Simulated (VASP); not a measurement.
## TePb: cell size against the level of theory

How close do the usual functionals, with and without dispersion, come to the cell of TePb? The levels: LDA, PBE, r2SCAN, PBE + D3(BJ), r2SCAN + rVV10, PBE + TS, SCAN and RPBE. LASPH is on for some levels and off for others; the table marks which. The start is a cell from a database of measured crystal structures.

Calculated with VASP 6.6.1; LDA; plane waves and PAW (Te, Pb_d), in the first sound run; inputs show where later runs differ.

**What experiment says.**

For PbTe, rocksalt (melt-grown single-crystal fragment, about 42 um across, 125 K), “Correlated local dipoles in PbTe” (2017, arxiv:1709.02863) gives, by single-crystal x-ray diffraction: lattice constant a (cubic lattice constant a at 125 K) 6.4397 ± 0.0001 Å.

## 1. The starting structure

Before any relaxation, the start is as follows. It takes space group Fm-3m (No. 225, cubic). Conventional cell: a = 6.462 Å, b = 6.462 Å, c = 6.462 Å, α = 90.00°, β = 90.00°, γ = 90.00°. Nearest to Te lie 6 Pb at 3.23 Å. Nearest to Pb lie 6 Te at 3.23 Å. Farther neighbours and most contacts between anions are not listed.

Structure file:

```cif
data_structure
_symmetry_space_group_name_H-M 'P 1'
_symmetry_Int_Tables_number 1
_cell_length_a 4.5693
_cell_length_b 4.5693
_cell_length_c 4.5693
_cell_angle_alpha 60.000
_cell_angle_beta 60.000
_cell_angle_gamma 60.000
_cell_volume 67.46
loop_
_atom_site_label
_atom_site_type_symbol
_atom_site_fract_x
_atom_site_fract_y
_atom_site_fract_z
_atom_site_occupancy
Te1 Te 0.50000 0.50000 0.50000 1
Pb2 Pb 0.00000 0.00000 0.00000 1
```

## 2. Relaxation with LDA

Properties are meant for the cell that this level of theory prefers, so cell and atoms are relaxed first (ISIF = 3) until forces and stress are small; EDIFFG sets the threshold. LDA, the lowest rung, knows the local density alone.

Contents of INCAR:

```
SYSTEM = TePb
PREC = Accurate
ENCUT = 520
EDIFF = 1E-06
NELM = 100
ISMEAR = -1
SIGMA = 0.05
LREAL = .FALSE.
ALGO = Normal
GGA = CA
NBANDS = 16
LORBIT = 11
LWAVE = .FALSE.
LCHARG = .FALSE.
KPAR = 2
IBRION = 2
NSW = 60
ISIF = 3
EDIFFG = -0.01
```

Contents of POSCAR:

```
TePb
1.0
    0.0000000000      3.2310000000      3.2310000000
    3.2310000000      0.0000000000      3.2310000000
    3.2310000000      3.2310000000      0.0000000000
Te Pb
1 1
Direct
    0.5000000000      0.5000000000      0.5000000000
    0.0000000000      0.0000000000      0.0000000000
```

Contents of KPOINTS:

```
Automatic mesh
0
Gamma
5 5 5
0 0 0
```

PAW data sets: Te and Pb_d (PBE family, release 64).

Run with:

```bash
mpirun -np 2 vasp_std
```

Numbers of over 12 decimals in the logs are rounded to 6 here.

Log:

```text
[banner, memory and clock lines left out]
running    2 mpi-ranks, on    1 nodes
 distrk:  each k-point on    1 cores,    2 groups
 distr:  one band on    1 cores,    1 groups

 POSCAR found type information on POSCAR TePb
 POSCAR found :  2 types and       2 ions
|                                                                             |
|               ----> ADVICE to this user running VASP <----                  |
|                                                                             |
|     You enforced a specific xc type in the INCAR file but a different       |
|     [... a line on the potential file left out ...]
|     I HOPE YOU KNOW WHAT YOU ARE DOING!                                     |
|                                                                             |

 LDA part: xc-table for (Slater(with rela. corr.)+CA(PZ))
 , standard interpolation
 POSCAR, INCAR and KPOINTS ok, starting setup
 FFT: planning ... GRIDC
 FFT: planning ... GRID_SOFT
 FFT: planning ... GRID
 WAVECAR not read
 entering main loop
       N       E                     dE             d eps       ncg     rms          rms(c)
DAV:   1     0.146564455061E+03    0.14656E+03   -0.93503E+03   328   0.120E+03
DAV:   2     0.561808483453E+00   -0.14600E+03   -0.14159E+03   344   0.303E+02
DAV:   3    -0.871449420777E+01   -0.92763E+01   -0.92473E+01   416   0.812E+01
DAV:   4    -0.895421954020E+01   -0.23973E+00   -0.23969E+00   416   0.153E+01
DAV:   5    -0.896023348252E+01   -0.60139E-02   -0.60139E-02   464   0.193E+00    0.331E+00
DAV:   6    -0.881348563296E+01    0.14675E+00   -0.35646E-01   472   0.564E+00    0.207E+00
DAV:   7    -0.880593368019E+01    0.75520E-02   -0.75102E-02   408   0.196E+00    0.882E-01
DAV:   8    -0.880550504106E+01    0.42864E-03   -0.71770E-03   416   0.818E-01    0.107E-01
DAV:   9    -0.880542775290E+01    0.77288E-04   -0.99140E-04   504   0.271E-01    0.292E-02
DAV:  10    -0.880542240688E+01    0.53460E-05   -0.63932E-05   416   0.788E-02    0.234E-02
DAV:  11    -0.880542341799E+01   -0.10111E-05   -0.14312E-05   432   0.392E-02    0.985E-03
DAV:  12    -0.880542344774E+01   -0.29750E-07   -0.53666E-07   232   0.609E-03
   1 F= -.88054234E+01 E0= -.88054219E+01  d E =-.880542E+01
 curvature:   0.00 expect dE= 0.000E+00 dE for cont linesearch  0.000E+00
 trial: gam= 0.00000 g(F)=  0.188E-61 g(S)=  0.318E-01 ort = 0.000E+00 (trialstep = 0.100E+01)
 search vector abs. value=  0.318E-01
 bond charge predicted
       N       E                     dE             d eps       ncg     rms          rms(c)
DAV:   1    -0.925720186358E+01   -0.45178E+00   -0.12698E+01   400   0.552E+01    0.363E+00
DAV:   2    -0.887421276186E+01    0.38299E+00   -0.77395E-01   408   0.156E+01    0.126E+00
DAV:   3    -0.881480705404E+01    0.59406E-01   -0.24292E-01   408   0.762E+00    0.240E-01
DAV:   4    -0.881509376863E+01   -0.28671E-03   -0.43044E-03   344   0.563E-01    0.196E-01
DAV:   5    -0.881521065697E+01   -0.11689E-03   -0.10035E-03   392   0.273E-01    0.396E-02
DAV:   6    -0.881520169150E+01    0.89655E-05   -0.73126E-05   416   0.136E-01    0.109E-02
DAV:   7    -0.881520099093E+01    0.70057E-06   -0.57938E-06   384   0.205E-02
   2 F= -.88152010E+01 E0= -.88151988E+01  d E =-.977754E-02
 trial-energy change:   -0.009778  1 .order   -0.009235   -0.031799    0.013329
 step:   0.7192(harm=  0.7046)  dis= 0.00000  next Energy=    -8.817060 (dE=-0.116E-01)
 bond charge predicted
       N       E                     dE             d eps       ncg     rms          rms(c)
DAV:   1    -0.885132979204E+01   -0.36128E-01   -0.10538E+00   400   0.171E+01    0.999E-01
DAV:   2    -0.882202693463E+01    0.29303E-01   -0.58351E-02   400   0.408E+00    0.358E-01
DAV:   3    -0.881704751831E+01    0.49794E-02   -0.20766E-02   408   0.222E+00    0.719E-02
DAV:   4    -0.881706023494E+01   -0.12717E-04   -0.35214E-04   352   0.183E-01    0.567E-02
DAV:   5    -0.881706062035E+01   -0.38541E-06   -0.84275E-05   400   0.864E-02    0.152E-02
DAV:   6    -0.881705886458E+01    0.17558E-05   -0.79009E-06   400   0.448E-02    0.420E-03
DAV:   7    -0.881705878726E+01    0.77328E-07   -0.39081E-07   184   0.537E-03
   3 F= -.88170588E+01 E0= -.88170568E+01  d E =-.116353E-01
 curvature:  -0.35 expect dE=-0.229E-06 dE for cont linesearch -0.229E-06
 trial: gam=-0.00451 g(F)=  0.171E-61 g(S)=  0.651E-06 ort = 0.144E-03 (trialstep = 0.944E+00)
 search vector abs. value=  0.113E-09
 reached required accuracy - stopping structural energy minimisation
```

Run time: 21 s. Hardware: 2 MPI ranks of AMD EPYC 7R43, shared host; peak memory 0.31 GiB; 40 s of CPU time.

Lines that name or quote the potential files are left out of all logs, and their timing lines are given in words.

Parts of OUTCAR (step 2):

```text
ion  position               nearest neighbor table
   1  0.500  0.500  0.500-   2 3.23   2 3.23   2 3.23   2 3.23   2 3.23   2 3.23
   2  0.000  0.000  0.000-   1 3.23   1 3.23   1 3.23   1 3.23   1 3.23   1 3.23

  LATTYP: Found a face centered cubic cell.
 ALAT       =     6.4620000000

 Subroutine GETGRP returns: Found 48 space group operations
 (whereof 48 operations were pure point group operations)

The static configuration has the point symmetry O_h .

 Found     10 irreducible k-points:

   k-points           NKPTS =     10   k-points in BZ     NKDIM =     10   number of bands    NBANDS=     16

   dimension x,y,z NGX =    36 NGY =   36 NGZ =   36
   dimension x,y,z NGXF=    72 NGYF=   72 NGZF=   72

   ENCUT  =  520.0 eV  38.22 Ry    6.18 a.u.   8.50  8.50  8.50*2*pi/ulx,y,z

   NELECT =      20.0000    total number of electrons

 k-points in reciprocal lattice and weights: Automatic mesh
   0.00000000  0.00000000  0.00000000       0.008
   0.20000000  0.00000000  0.00000000       0.064
   0.40000000  0.00000000  0.00000000       0.064
   0.20000000  0.20000000  0.00000000       0.048
   0.40000000  0.20000000  0.00000000       0.192
  -0.40000000  0.20000000  0.00000000       0.192
  -0.20000000  0.20000000  0.00000000       0.096
   0.40000000  0.40000000  0.00000000       0.048
  -0.40000000  0.40000000  0.00000000       0.096
  -0.40000000  0.40000000  0.20000000       0.192

 average (electrostatic) potential at core
       1 -87.7718       2 -91.1966

 E-fermi :   6.1671

 k-point     1 :       0.0000    0.0000    0.0000
  band No.  band energies     occupation
    ...
      6      -6.5713      2.00000
      7       0.1975      2.00000
      8       4.3017      2.00000
      9       4.3017      2.00000
     10       4.3017      2.00000
     11       9.8109      0.00000
     12       9.8109      0.00000
     13       9.8109      0.00000
     14      11.5011      0.00000
     15      11.5011      0.00000
    ...

 k-point     2 :       0.2000    0.0000    0.0000
  band No.  band energies     occupation
    ...
      6      -6.2149      2.00000
      7      -0.8958      2.00000
      8       4.4145      2.00000
      9       4.4145      2.00000
     10       4.8791      2.00000
     11       8.2725      0.00000
     12       8.5553      0.00000
     13       8.5553      0.00000
     14      11.3888      0.00000
     15      12.2363      0.00000
    ...

 k-point     3 :       0.4000    0.0000    0.0000
  band No.  band energies     occupation
    ...
      6      -5.3093      2.00000
      7      -2.6591      2.00000
      8       4.7231      2.00000
      9       4.7231      2.00000
     10       5.5767      1.99999
     11       6.6961      0.00005
     12       7.1317      0.00000
     13       7.1317      0.00000
     14      13.0576      0.00000
     15      14.1582      0.00000
    ...

  Total       -0.0030004     -0.0030004     -0.0030004      0.0000000      0.0000000     -0.0000000
  in kB       -0.0737757     -0.0737757     -0.0737757      0.0000000      0.0000000     -0.0000000
  external PRESSURE =      -0.0737757 kB  Pullay stress =       0.0000000 kB

  energy-cutoff  :      520.00
  volume of cell :       65.16
      direct lattice vectors                 reciprocal lattice vectors
     0.000000000  3.193843178  3.193843178    -0.156551206  0.156551206  0.156551206
     3.193843178 -0.000000000  3.193843178     0.156551206 -0.156551206  0.156551206
     3.193843178  3.193843178  0.000000000     0.156551206  0.156551206 -0.156551206

 POSITION                                       TOTAL-FORCE (eV/Angst)
 -----------------------------------------------------------------------------------
      3.19384      3.19384      3.19384        -0.000000     -0.000000     -0.000000
      0.00000      0.00000      0.00000         0.000000      0.000000      0.000000
 -----------------------------------------------------------------------------------
    total drift:                               -0.000000      0.000000      0.000000

  FREE ENERGIE OF THE ION-ELECTRON SYSTEM (eV)
  ---------------------------------------------------
  free  energy   TOTEN  =        -8.8170587873 eV

  energy  without entropy=       -8.8170548366  energy(sigma->0) =       -8.81705681

 reached required accuracy - stopping structural energy minimisation

 total charge
# of ion       s       p       d       tot
------------------------------------------
    1        1.388   1.991   0.021   3.399
    2        1.443   0.614   9.834  11.891
--------------------------------------------------
tot          2.830   2.605   9.855  15.291

[... 3 further parts left out ...]
```

The gap is read on the k-mesh alone, so it is an upper bound where the band edges lie off the mesh. The PAW data sets were made with PBE, though LDA sets exist; this is a small mismatch. The run keeps the 48 symmetry operations of its start, so it cannot find a distortion of lower symmetry.

The steps of the relaxation:

| step | energy less that of the first step (eV) | largest force (eV/Å) | pressure (GPa) | volume (Å³) |
| --- | --- | --- | --- | --- |
| 1 | 0.0000 | 0.0000 | -1.57 | 67.46 |
| 2 | -0.0098 | 0.0000 | 0.69 | 64.27 |
| 3 | -0.0116 | 0.0000 | -0.01 | 65.16 |

| conventional cell, symmetrised | before | after | change |
| --- | --- | --- | --- |
| a (Å) | 6.462 | 6.388 | -1.2 % |
| b (Å) | 6.462 | 6.388 | -1.2 % |
| c (Å) | 6.462 | 6.388 | -1.2 % |
| volume (Å³/atom) | 33.73 | 32.58 | -3.4 % |

The relaxed structure:

```
Te Pb
1.0
     0.00000    3.19384    3.19384
     3.19384    0.00000    3.19384
     3.19384    3.19384    0.00000
Te Pb
1 1
Direct
  0.50000 0.50000 0.50000
  0.00000 0.00000 0.00000
```

This step gave:

- electrons: 20
- bands: 16
- irreducible k-points: 10
- symmetry operations: 48
- free energy (TOTEN): -8.817 eV
- Fermi energy: 6.167 eV
- pressure: -0.007378 GPa
- metallic: no
- valence top at k: -0.2, 0.2, 0
- conduction bottom at k: 0.4, 0, 0
- least direct gap at k: 0.4, 0, 0
- SCF cycles over all ionic steps: 26
- gap on the k-mesh: 1.095 eV
- least direct gap on the k-mesh: 1.119 eV

It ends with forces that vanish by symmetry and a pressure of -0.01 GPa. The volume lies -3.4 % from that of the database's start, which holds the thermal and zero-point expansion of its experiment. LDA is known to overbind. The conventional cell has a = 6.388 Å.

(Part 1 of 3 ends here.)

[Lines on the potential files, build, host, timing and source positions are cut from VASP's logs without a mark.]

[Logs are printed without paths, hosts, clocks, repeated set-up lines and the standing remarks that a program may print on its own settings, such as how far it seeks lower states.]

[Hosts, paths, dates, database ids (printed as entryN), source tags and the programs' standing remarks are cut or masked in the printed files.]

[A measured line is paired with the nearest computed mode of its activity, which favours agreement.]

[In band tables of VASP the shares of atoms and orbitals are scaled to a sum of 1 inside the atoms' spheres.]
